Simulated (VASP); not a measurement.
# PbSe (Clausthalite): the relaxed cell at several levels, part 3 of 3

How close do the usual functionals, with and without dispersion, come to the cell of PbSe (Clausthalite)? LASPH is on for some levels and off for others; the table marks which. The start is a cell from a database of measured crystal structures.

VASP 6.6.1, plane waves and PAW; the level of theory is named at each step.

So far. Step 4 (Relaxation with r2SCAN + rVV10): It ends at 29.02 Å³/atom, +1.2 % from the start, with -0.01 GPa left. The conventional cell has a = 6.146 Å. Step 5 (Relaxation with optB86b-vdW): It ends at 29.18 Å³/atom, +1.8 % from the start, with 0.00 GPa left. The conventional cell has a = 6.157 Å.

## Step 6: Relaxation with SCAN

This step: SCAN; plane waves and PAW (Pb_d, Se) (VASP 6.6.1).

SCAN adds the kinetic-energy density; it is numerically more delicate than r2SCAN.

INCAR

```
SYSTEM = PbSe
PREC = Accurate
ENCUT = 520
EDIFF = 1E-06
NELM = 100
ISMEAR = -1
SIGMA = 0.05
LREAL = .FALSE.
ALGO = Normal
METAGGA = SCAN
LASPH = .TRUE.
NBANDS = 16
LORBIT = 11
LWAVE = .FALSE.
LCHARG = .FALSE.
KPAR = 2
IBRION = 2
NSW = 60
ISIF = 3
EDIFFG = -0.01
```

POSCAR

```
PbSe
1.0
    0.0000000000      3.0606500000      3.0606500000
    3.0606500000      0.0000000000      3.0606500000
    3.0606500000      3.0606500000      0.0000000000
Pb Se
1 1
Direct
    0.0000000000      0.0000000000      0.0000000000
    0.5000000000      0.5000000000      0.5000000000
```

KPOINTS

```
Automatic mesh
0
Gamma
6 6 6
0 0 0
```

Potentials, in the order of the species: Pb_d and Se (PBE family, release 64).

Started as:

```sh
mpirun -np 2 vasp_std
```

The log of the run:

```text
[banner, memory and clock lines left out]
running    2 mpi-ranks, on    1 nodes
[...]
[... a notice as in an earlier step ...]

 LDA part: xc-table for (None), standard interpolation
 POSCAR, INCAR and KPOINTS ok, starting setup
[...]
entering main loop
       N       E                     dE             d eps       ncg     rms          rms(c)
DAV:   1     0.636004895449E+02    0.63600E+02   -0.99261E+03   512   0.131E+03
DAV:   2    -0.907342017392E+02   -0.15433E+03   -0.14980E+03   544   0.335E+02
DAV:   3    -0.101375611399E+03   -0.10641E+02   -0.10597E+02   680   0.881E+01
DAV:   4    -0.101597682350E+03   -0.22207E+00   -0.22201E+00   624   0.153E+01
[...]
DAV:  14    -0.969427413682E+02   -0.23340E-05   -0.26561E-07   424   0.680E-03    0.110E-03
DAV:  15    -0.969427433645E+02   -0.19962E-05   -0.18721E-07   328   0.639E-03    0.208E-04
DAV:  16    -0.969427433010E+02    0.63485E-07   -0.26077E-08   320   0.229E-03
   1 F= -.96942743E+02 E0= -.96942673E+02  d E =-.969427E+02
[...]
DAV:  10    -0.969445853195E+02    0.35941E-06   -0.10203E-07   288   0.337E-03
   2 F= -.96944585E+02 E0= -.96944547E+02  d E =-.184202E-02
 trial-energy change:   -0.001842  1 .order   -0.002193   -0.007147    0.002762
 step:   0.6747(harm=  0.7213)  dis= 0.00000  next Energy=   -96.945047 (dE=-0.230E-02)
[...]
N       E                     dE             d eps       ncg     rms          rms(c)
DAV:   1    -0.969543621880E+02   -0.97765E-02   -0.30767E-01   640   0.932E+00    0.526E-01
DAV:   2    -0.969466658817E+02    0.76963E-02   -0.16993E-02   648   0.227E+00    0.203E-01
DAV:   3    -0.969453555060E+02    0.13104E-02   -0.56102E-03   664   0.127E+00    0.379E-02
DAV:   4    -0.969452716292E+02    0.83877E-04   -0.15026E-04   520   0.113E-01    0.274E-02
DAV:   5    -0.969450933047E+02    0.17832E-03   -0.73378E-05   600   0.836E-02    0.758E-03
DAV:   6    -0.969450581922E+02    0.35113E-04   -0.79373E-06   656   0.190E-02    0.236E-03
DAV:   7    -0.969450605740E+02   -0.23819E-05   -0.74239E-07   312   0.119E-02    0.122E-03
DAV:   8    -0.969450609100E+02   -0.33599E-06   -0.31127E-07   280   0.556E-03
   3 F= -.96945061E+02 E0= -.96945014E+02  d E =-.231761E-02
[...]
reached required accuracy - stopping structural energy minimisation
```

Wall time 75 s (2 MPI ranks of Intel Xeon Platinum 8488C (Sapphire Rapids), shared host); peak memory 0.38 GiB.

Parts of OUTCAR (step 6):

```text
  Total        0.0162652      0.0162652      0.0162652      0.0000000      0.0000000      0.0000000
  in kB        0.4475607      0.4475607      0.4475607      0.0000000      0.0000000      0.0000000
  external PRESSURE =       0.4475607 kB  Pullay stress =       0.0000000 kB

 POSITION                                       TOTAL-FORCE (eV/Angst)
 -----------------------------------------------------------------------------------
      0.00000      0.00000      0.00000         0.000000      0.000000     -0.000000
      3.07630      3.07630      3.07630         0.000000     -0.000000      0.000000
 -----------------------------------------------------------------------------------
    total drift:                                0.000000     -0.000000     -0.000000

  FREE ENERGIE OF THE ION-ELECTRON SYSTEM (eV)
  ---------------------------------------------------
  free  energy   TOTEN  =       -96.9450609100 eV

  energy  without entropy=      -96.9449679391  energy(sigma->0) =      -96.94501442

[... 2 parts as in an earlier step ...]

[... 2 further parts left out ...]
[key lines of the parts left out:]
E-fermi :   4.8753
```

It ends at 29.11 Å³/atom, +1.5 % from the start, with 0.04 GPa left. The conventional cell has a = 6.153 Å.

## Step 7: Relaxation with revPBE + D3(BJ)

This step: revPBE with D3(BJ); plane waves and PAW (Pb_d, Se) (VASP 6.6.1).

revPBE by itself binds more weakly than PBE and expands cells; dispersion terms fitted to it are the larger for that. A dispersion term adds the long-range attraction that semilocal functionals lack. D3 with Becke-Johnson damping keeps a finite attraction at short range.

INCAR, as its differences from that of step 6:

```diff
@@ -9,4 +9,4 @@
 ALGO = Normal
-METAGGA = SCAN
-LASPH = .TRUE.
+GGA = RE
+IVDW = 12
 NBANDS = 16
```

POSCAR is that of step 6.

KPOINTS is that of step 6.

Started as:

```sh
mpirun -np 2 vasp_std
```

The log of the run:

```text
[banner, memory and clock lines left out]
running    2 mpi-ranks, on    1 nodes
[...]
[... a notice as in an earlier step ...]

 LDA part: xc-table for (Slater+PW92), standard interpolation
 POSCAR, INCAR and KPOINTS ok, starting setup
[...]
entering main loop
       N       E                     dE             d eps       ncg     rms          rms(c)
DAV:   1     0.151279231114E+03    0.15128E+03   -0.97158E+03   512   0.129E+03
DAV:   2     0.280271062546E+01   -0.14848E+03   -0.14428E+03   552   0.329E+02
DAV:   3    -0.760536334214E+01   -0.10408E+02   -0.10371E+02   664   0.867E+01
DAV:   4    -0.783011092993E+01   -0.22475E+00   -0.22469E+00   640   0.154E+01
[...]
DAV:  10    -0.756206393029E+01   -0.12722E-03   -0.34477E-04   632   0.108E-01    0.196E-02
DAV:  11    -0.756208452539E+01   -0.20595E-04   -0.98715E-05   656   0.990E-02    0.104E-02
DAV:  12    -0.756208470145E+01   -0.17606E-06   -0.51184E-06   648   0.143E-02
   1 F= -.89312279E+01 E0= -.89309890E+01  d E =-.893123E+01
[...]
DAV:   3    -0.755093248648E+01    0.16942E-02   -0.71959E-03   656   0.134E+00    0.424E-02
DAV:   4    -0.755096404037E+01   -0.31554E-04   -0.17076E-04   568   0.135E-01    0.165E-02
DAV:   5    -0.755097077286E+01   -0.67325E-05   -0.23671E-05   688   0.668E-02    0.594E-03
DAV:   6    -0.755097003965E+01    0.73320E-06   -0.15925E-06   448   0.206E-02
   2 F= -.89315223E+01 E0= -.89312288E+01  d E =-.294409E-03
 trial-energy change:   -0.000294  1 .order   -0.000306   -0.000883    0.000271
 step:   0.7539(harm=  0.7651)  dis= 0.00000  next Energy=    -8.931556 (dE=-0.328E-03)
[...]
N       E                     dE             d eps       ncg     rms          rms(c)
DAV:   1    -0.755452879324E+01   -0.35580E-02   -0.21632E-02   632   0.244E+00    0.143E-01
DAV:   2    -0.755393267265E+01    0.59612E-03   -0.11440E-03   680   0.581E-01    0.533E-02
DAV:   3    -0.755382727183E+01    0.10540E-03   -0.44103E-04   680   0.332E-01    0.104E-02
DAV:   4    -0.755382591122E+01    0.13606E-05   -0.10675E-05   560   0.341E-02    0.396E-03
DAV:   5    -0.755382492090E+01    0.99032E-06   -0.15547E-06   408   0.182E-02
   3 F= -.89315582E+01 E0= -.89312790E+01  d E =-.330226E-03
[...]
reached required accuracy - stopping structural energy minimisation
```

The job ended after 15 s (2 MPI ranks; peak memory 0.37 GiB; 28 s of CPU time).

OUTCAR, selected parts (step 7):

```text
 Edisp (eV)   -1.38055

 Edisp (eV)   -1.37773

  Total       0.00049     0.00049     0.00049     0.00000     0.00000    -0.00000
  in kB       0.01378     0.01378     0.01378     0.00000     0.00000    -0.00000
  external pressure =        0.01 kB  Pullay stress =        0.00 kB

 POSITION                                       TOTAL-FORCE (eV/Angst)
 -----------------------------------------------------------------------------------
      0.00000      0.00000      0.00000        -0.000000     -0.000000      0.000000
      3.05450      3.05450      3.05450         0.000000      0.000000     -0.000000
 -----------------------------------------------------------------------------------
    total drift:                                0.000000     -0.000000     -0.000000

  FREE ENERGIE OF THE ION-ELECTRON SYSTEM (eV)
  ---------------------------------------------------
  free  energy   TOTEN  =        -8.9315581607 eV

  energy  without entropy=       -8.9309998562  energy(sigma->0) =       -8.93127901

[... 2 parts as in an earlier step ...]

[... 2 further parts left out ...]
[key lines of the parts left out:]
E-fermi :   5.4056
```

It ends at 28.50 Å³/atom, -0.6 % from the start, with 0.00 GPa left. The conventional cell has a = 6.109 Å.

## Step 8: The cells as a table

This step: relaxed cells at several levels; plane waves and PAW (VASP 6.6.1).

No new run; the numbers come from the runs before.

Lengths are those of the conventional cell; cost is the wall time of each run, as given at its step, times its ranks, without the set-up around it; LASPH differs between rows, which moves results and costs too. Results by level, by row:

| level | volume (Å³/atom) | change from the start (%) | a (Å) | cost (core minutes) | LASPH |
| --- | --- | --- | --- | --- | --- |
| LDA | 27.57 | -3.8 | 6.042 | 0.447 | off |
| PBE | 30.01 | 4.7 | 6.215 | 0.527 | off |
| r2SCAN + rVV10 | 29.02 | 1.2 | 6.146 | 6.14 | on |
| optB86b-vdW | 29.18 | 1.8 | 6.157 | 4.33 | on |
| SCAN | 29.11 | 1.5 | 6.153 | 2.5 | on |
| revPBE + D3(BJ) | 28.5 | -0.6 | 6.109 | 0.5 | off |

## Step 9: What came out

| Property | Result |
| --- | --- |
| volume, LDA | 27.57 Å³/atom |
| volume, PBE | 30.01 Å³/atom |
| volume, r2SCAN + rVV10 | 29.02 Å³/atom |
| volume, optB86b-vdW | 29.18 Å³/atom |
| volume, SCAN | 29.11 Å³/atom |
| volume, revPBE + D3(BJ) | 28.50 Å³/atom |

**Reading.** For PbSe (Clausthalite) the levels give volumes between 27.57 Å³/atom (LDA) and 30.01 Å³/atom (PBE), a spread of 8.9 %, while the cost of the finished runs spans a factor of 14. Against the volume of the start, a cell from experiment, revPBE + D3(BJ) comes nearest (-0.6 %) and PBE lies farthest (+4.7 %); thermal expansion is in that cell alone. Within 2 % of it: r2SCAN + rVV10, optB86b-vdW, SCAN and revPBE + D3(BJ). The costs hold the number of ionic steps as well as the price of the functional. Within 0.02 Å all end in space group Fm-3m; the runs can't lower the symmetry of the start. Spin-orbit coupling is left out. LASPH is on for some levels and off for others, so differences between them are not the functional's alone. Each is a single relaxation on the plane waves of the start cell, so larger changes of volume carry a basis-set error that was not tested here. Zero-point and thermal expansion are not included.

[Lines on the potential files, build, host, timing and source positions are cut from VASP's logs without a mark.]

[Logs are printed without paths, hosts, clocks, repeated set-up lines and the standing remarks that a program may print on its own settings, such as how far it seeks lower states.]

[Hosts, paths, dates, database ids (printed as entryN), source tags and the programs' standing remarks are cut or masked in the printed files.]

[A measured line is paired with the nearest computed mode of its activity, which favours agreement.]

[In band tables of VASP the shares of atoms and orbitals are scaled to a sum of 1 inside the atoms' spheres.]
